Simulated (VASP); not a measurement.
# ScPt (Pm-3m) in VASP: a series of runs

Runs on ScPt. Level: PBEsol. Tasks: single point, relaxation of cell and atoms.

All numbers are computed with VASP 6.6.1; they aren't measurements. Logs are shortened: lines on timing, memory, paths and dates and some standing lists are left out, and cuts for length are marked.

### Step 1. The structure

The structure is cubic, space group Pm-3m (No. 221). Conventional cell: a = 3.261 Å, b = 3.261 Å, c = 3.261 Å, α = 90.00°, β = 90.00°, γ = 90.00°. Sc (site symmetry m-3m) has 8 Pt at 2.82 Å as nearest neighbours. Pt (site symmetry m-3m) is surrounded by 8 Sc at 2.82 Å.

### Step 2. Single point, PBEsol (cell and atoms relaxed by PAW)

INCAR reads:

```
SYSTEM = ScPt
PREC     = Accurate       ! precision mode
ENCUT    = 520            ! plane-wave cutoff, eV
EDIFF    = 1E-6           ! SCF threshold, eV
ISMEAR   = -1             ! smearing method
SIGMA    = 0.1            ! smearing width, eV
LREAL    = .FALSE.        ! projectors in reciprocal space
LASPH    = .TRUE.         ! aspherical terms in the spheres
NELM     = 100            ! most SCF steps
ALGO     = Normal         ! electronic algorithm
ISIF     = 2              ! what is computed and relaxed
LWAVE    = .FALSE.        ! write WAVECAR
LCHARG   = .FALSE.        ! write CHGCAR
GGA      = PS             ! functional
NBANDS   = 18             ! bands
```

KPOINTS reads:

```
Automatic mesh
0
G
  12 12 12
  0 0 0
```

POSCAR reads:

```
ScPt
1.0
    3.2611220074      0.0000000000      0.0000000000
    0.0000000000      3.2611220074      0.0000000000
    0.0000000000      0.0000000000      3.2611220074
Sc Pt
1 1
Direct
    0.5000000000      0.5000000000      0.5000000000
    0.0000000000      0.0000000000      0.0000000000
```

Potentials or basis: VASP PAW PBE potentials, release 64 (Sc_sv, Pt).

Run with:

```sh
> cat potpaw_PBE.64/Sc_sv/POTCAR potpaw_PBE.64/Pt/POTCAR > POTCAR
> mpirun -np 1 vasp_std > vasp.out
```

OUTCAR:

```text
SYSTEM = ScPt
   PREC = Accurate
   ENCUT = 520
   EDIFF = 1E-6
   ISMEAR = -1
   LREAL = .FALSE.
   LASPH = .TRUE.
   NELM = 100
   ISIF = 2
   GGA = PS

 ion  position               nearest neighbor table
   1  0.500  0.500  0.500-   2 2.82   2 2.82   2 2.82   2 2.82   2 2.82   2 2.82   2 2.82   2 2.82

   2  0.000  0.000  0.000-   1 2.82   1 2.82   1 2.82   1 2.82   1 2.82   1 2.82   1 2.82   1 2.82

  LATTYP: Found a simple cubic cell.
 ALAT       =     3.2611220074

  Lattice vectors:

 A1 = (   3.2611220074,   0.0000000000,   0.0000000000)
 A2 = (   0.0000000000,   3.2611220074,   0.0000000000)
 A3 = (   0.0000000000,   0.0000000000,   3.2611220074)

Analysis of symmetry for initial positions (statically):
=====================================================================
 Subroutine PRICEL returns:
 Original cell was already a primitive cell.

 Routine SETGRP: Setting up the symmetry group for a
 simple cubic supercell.

 Subroutine GETGRP returns: Found 48 space group operations
 (whereof 48 operations were pure point group operations)
 out of a pool of 48 trial point group operations.

The static configuration has the point symmetry O_h .

Analysis of symmetry for dynamics (positions and initial velocities):
=====================================================================
 Subroutine PRICEL returns:
 Original cell was already a primitive cell.

 Routine SETGRP: Setting up the symmetry group for a
 simple cubic supercell.

 Subroutine GETGRP returns: Found 48 space group operations
 (whereof 48 operations were pure point group operations)
 out of a pool of 48 trial point group operations.

The dynamic configuration has the point symmetry O_h .

 Subroutine INISYM returns: Found 48 space group operations
 (whereof 48 operations are pure point group operations),
 and found     1 'primitive' translations

----------------------------------------------------------------------------------------

                                     Primitive cell

  volume of cell :      34.6818

  direct lattice vectors                    reciprocal lattice vectors
     3.261122007  0.000000000  0.000000000     0.306642928  0.000000000  0.000000000
     0.000000000  3.261122007  0.000000000     0.000000000  0.306642928  0.000000000
     0.000000000  0.000000000  3.261122007     0.000000000  0.000000000  0.306642928

  length of vectors
     3.261122007  3.261122007  3.261122007     0.306642928  0.306642928  0.306642928

  position of ions in fractional coordinates (direct lattice)
     0.500000000  0.500000000  0.500000000
[... 77 lines left out ...]
   NELM   =    100;   NELMIN=  2; NELMDL= -5     # of ELM steps
   EDIFF  = 0.1E-05   stopping-criterion for ELM
   LREAL  =      F    real-space projection
   EDIFFG = 0.1E-04   stopping-criterion for IOM
   NSW    =      0    number of steps for IOM
   IBRION =     -1    ionic relax: 0-MD 1-quasi-New 2-CG
   NFREE  =      0    steps in history (QN), initial steepest desc. (CG)
   ISIF   =      2    stress and relaxation
   ISYM   =      2    0-nonsym 1-usesym 2-fastsym
   POTIM  = 0.5000    time-step for ionic-motion
   TEBEG  =    0.0;   TEEND  =   0.0 temperature during run
   PSTRESS=    0.0 pullay stress
   NELECT =      21.0000    total number of electrons
   NUPDOWN=      -1.0000    fix difference up-down
   EMIN   =  10.00;   EMAX   =-10.00  energy-range for DOS
   EFERMI =   0.00;   METHOD = LEGACY
   ISMEAR =    -1;   SIGMA  =   0.10  broadening in eV -4-tet -1-fermi 0-gaus
   EFERMI_NEDOS =   21; number of points for ismear=-14 and -15
   IALGO  =     38    algorithm
   IMIX   =      4    mixing-type and parameters
     AMIX     =   0.40;   BMIX     =  1.00
     AMIX_MAG =   1.60;   BMIX_MAG =  1.00
  volume/ion in A,a.u.               =      17.34       117.02
  Fermi-wavevector in a.u.,A,eV,Ry     =   1.384993  2.617257 26.098768  1.918205
  Thomas-Fermi vector in A             =   2.509445
   LORBIT       =      0    0 simple, 1 ext, 2 COOP (PROOUT), +10 PAW based schemes
   GGA     = PS    functional components
   LHFCALC =     F    Hartree Fock is set to
   AEXX    =    0.0000 exact exchange contribution
   IVDW    =     0    specifies the selected vdW correction
   LEPSILON=     F    determine dielectric tensor
   LRPA    =     F    only Hartree local field effects (RPA)
 non-spin polarized calculation
  energy-cutoff  :      520.00
  volume of cell :       34.68
 maximum number of plane-waves:       968
   NGX = 13   NGY = 13   NGZ = 13

 number of electron      20.9999993 magnetization

 Free energy of the ion-electron system (eV)
  ---------------------------------------------------
  ext. energy  EPLUGINS =         0.00000000
  ---------------------------------------------------
  free energy    TOTEN  =       -15.98893765 eV

  energy without entropy =      -15.94275938  energy(sigma->0) =      -15.96584851

 E-fermi :   7.9636     XC(G=0): -12.1563

 val. band max:        7.9521532477   @ k =   0.4167   0.2500   0.2500
 cond. band min:       7.9702235491   @ k =   0.5000   0.4167   0.0000
 fundamental gap:      0.0180703015
 Fermi energy:         7.9636451869

 k-point     1 :       0.0000    0.0000    0.0000
  band No.  band energies     occupation
      1     -41.5690      2.00000
      2     -20.1897      2.00000
      3     -20.1897      2.00000
      4     -20.1897      2.00000
      5      -0.1967      2.00000
      6       2.7041      2.00000
[... 481 lines left out ...]
      5       2.4268      2.00000
      6       2.9887      2.00000
[... 10 lines left out ...]
     17      15.5291      0.00000
     18      18.4489      0.00000

 [... further k-points ...]

------------------------ aborting loop because EDIFF is reached ----------------------------------------

  FORCE on cell =-STRESS in cart. coord.  units (eV):
  Direction    XX          YY          ZZ          XY          YZ          ZX
  --------------------------------------------------------------------------------------
  -------------------------------------------------------------------------------------
  Total        0.0268630      0.0268630      0.0268630      0.0000000     -0.0000000     -0.0000000
  in kB        1.2409765      1.2409765      1.2409765      0.0000000     -0.0000000     -0.0000000
  external PRESSURE =       1.2409765 kB  Pullay stress =       0.0000000 kB

 VOLUME and BASIS-vectors are now :
 -----------------------------------------------------------------------------
  energy-cutoff  :      520.00
  volume of cell :       34.68
      direct lattice vectors                 reciprocal lattice vectors
     3.261122007  0.000000000  0.000000000     0.306642928  0.000000000  0.000000000
     0.000000000  3.261122007  0.000000000     0.000000000  0.306642928  0.000000000
     0.000000000  0.000000000  3.261122007     0.000000000  0.000000000  0.306642928

 POSITION                                       TOTAL-FORCE (eV/Angst)
 -----------------------------------------------------------------------------------
      1.63056      1.63056      1.63056         0.000000      0.000000      0.000000
      0.00000      0.00000      0.00000         0.000000      0.000000      0.000000
 -----------------------------------------------------------------------------------
    total drift:                                0.000000      0.000000     -0.000000

  FREE ENERGIE OF THE ION-ELECTRON SYSTEM (eV)
  ---------------------------------------------------
  free  energy   TOTEN  =       -15.9889376467 eV

  energy  without entropy=      -15.9427593819  energy(sigma->0) =      -15.96584851
```

stdout:

```text
POSCAR found type information on POSCAR ScPt
 POSCAR found :  2 types and       2 ions
 scaLAPACK will be used
 -----------------------------------------------------------------------------
|                                                                             |
|                                                                             |
|     You enforced a specific xc type in the INCAR file but a different       |
|     I HOPE YOU KNOW WHAT YOU ARE DOING!                                     |
|                                                                             |
 -----------------------------------------------------------------------------

 LDA part: xc-table for (Slater+PW92), standard interpolation
 POSCAR, INCAR and KPOINTS ok, starting setup
 FFT: planning ... GRIDC
 FFT: planning ... GRID_SOFT
 FFT: planning ... GRID
 WAVECAR not read
 entering main loop
```

Run time: 21 s. Hardware: 1 thread of Intel Xeon Platinum 8259CL at 2.50GHz (Skylake/Cascade Lake), shared host; peak memory 0.18 GiB.

What came out:

- Free energy: -15.9889 eV
- Pressure: 0.1 GPa
- Band gap on the k mesh: none (metal or under the smearing width)

Levels at points of the mesh, in eV from the Fermi level:
```csv
k point,band 6,band 7,band 8,band 9,band 10,band 11,band 12,band 13,band 14,band 15
"(0.00, 0.00, 0.00)",-5.26,-5.26,-2.83,-2.83,-2.83,1.52,1.52,3.56,3.56,3.56
"(0.50, 0.00, 0.00)",-4.40,-3.36,-3.22,-3.22,-2.42,-0.87,-0.09,1.24,1.24,2.79
"(0.50, 0.50, 0.00)",-5.34,-3.89,-3.89,-1.57,-0.78,0.30,0.30,2.03,3.62,3.62
"(0.50, 0.50, 0.50)",-4.33,-4.33,-1.51,-1.51,-1.40,-1.40,-1.40,3.12,3.79,3.79
```

Caveat: the PAW data sets were made with another functional, which shifts forces and pressure a little.

(Part 1 of 2 ends here.)
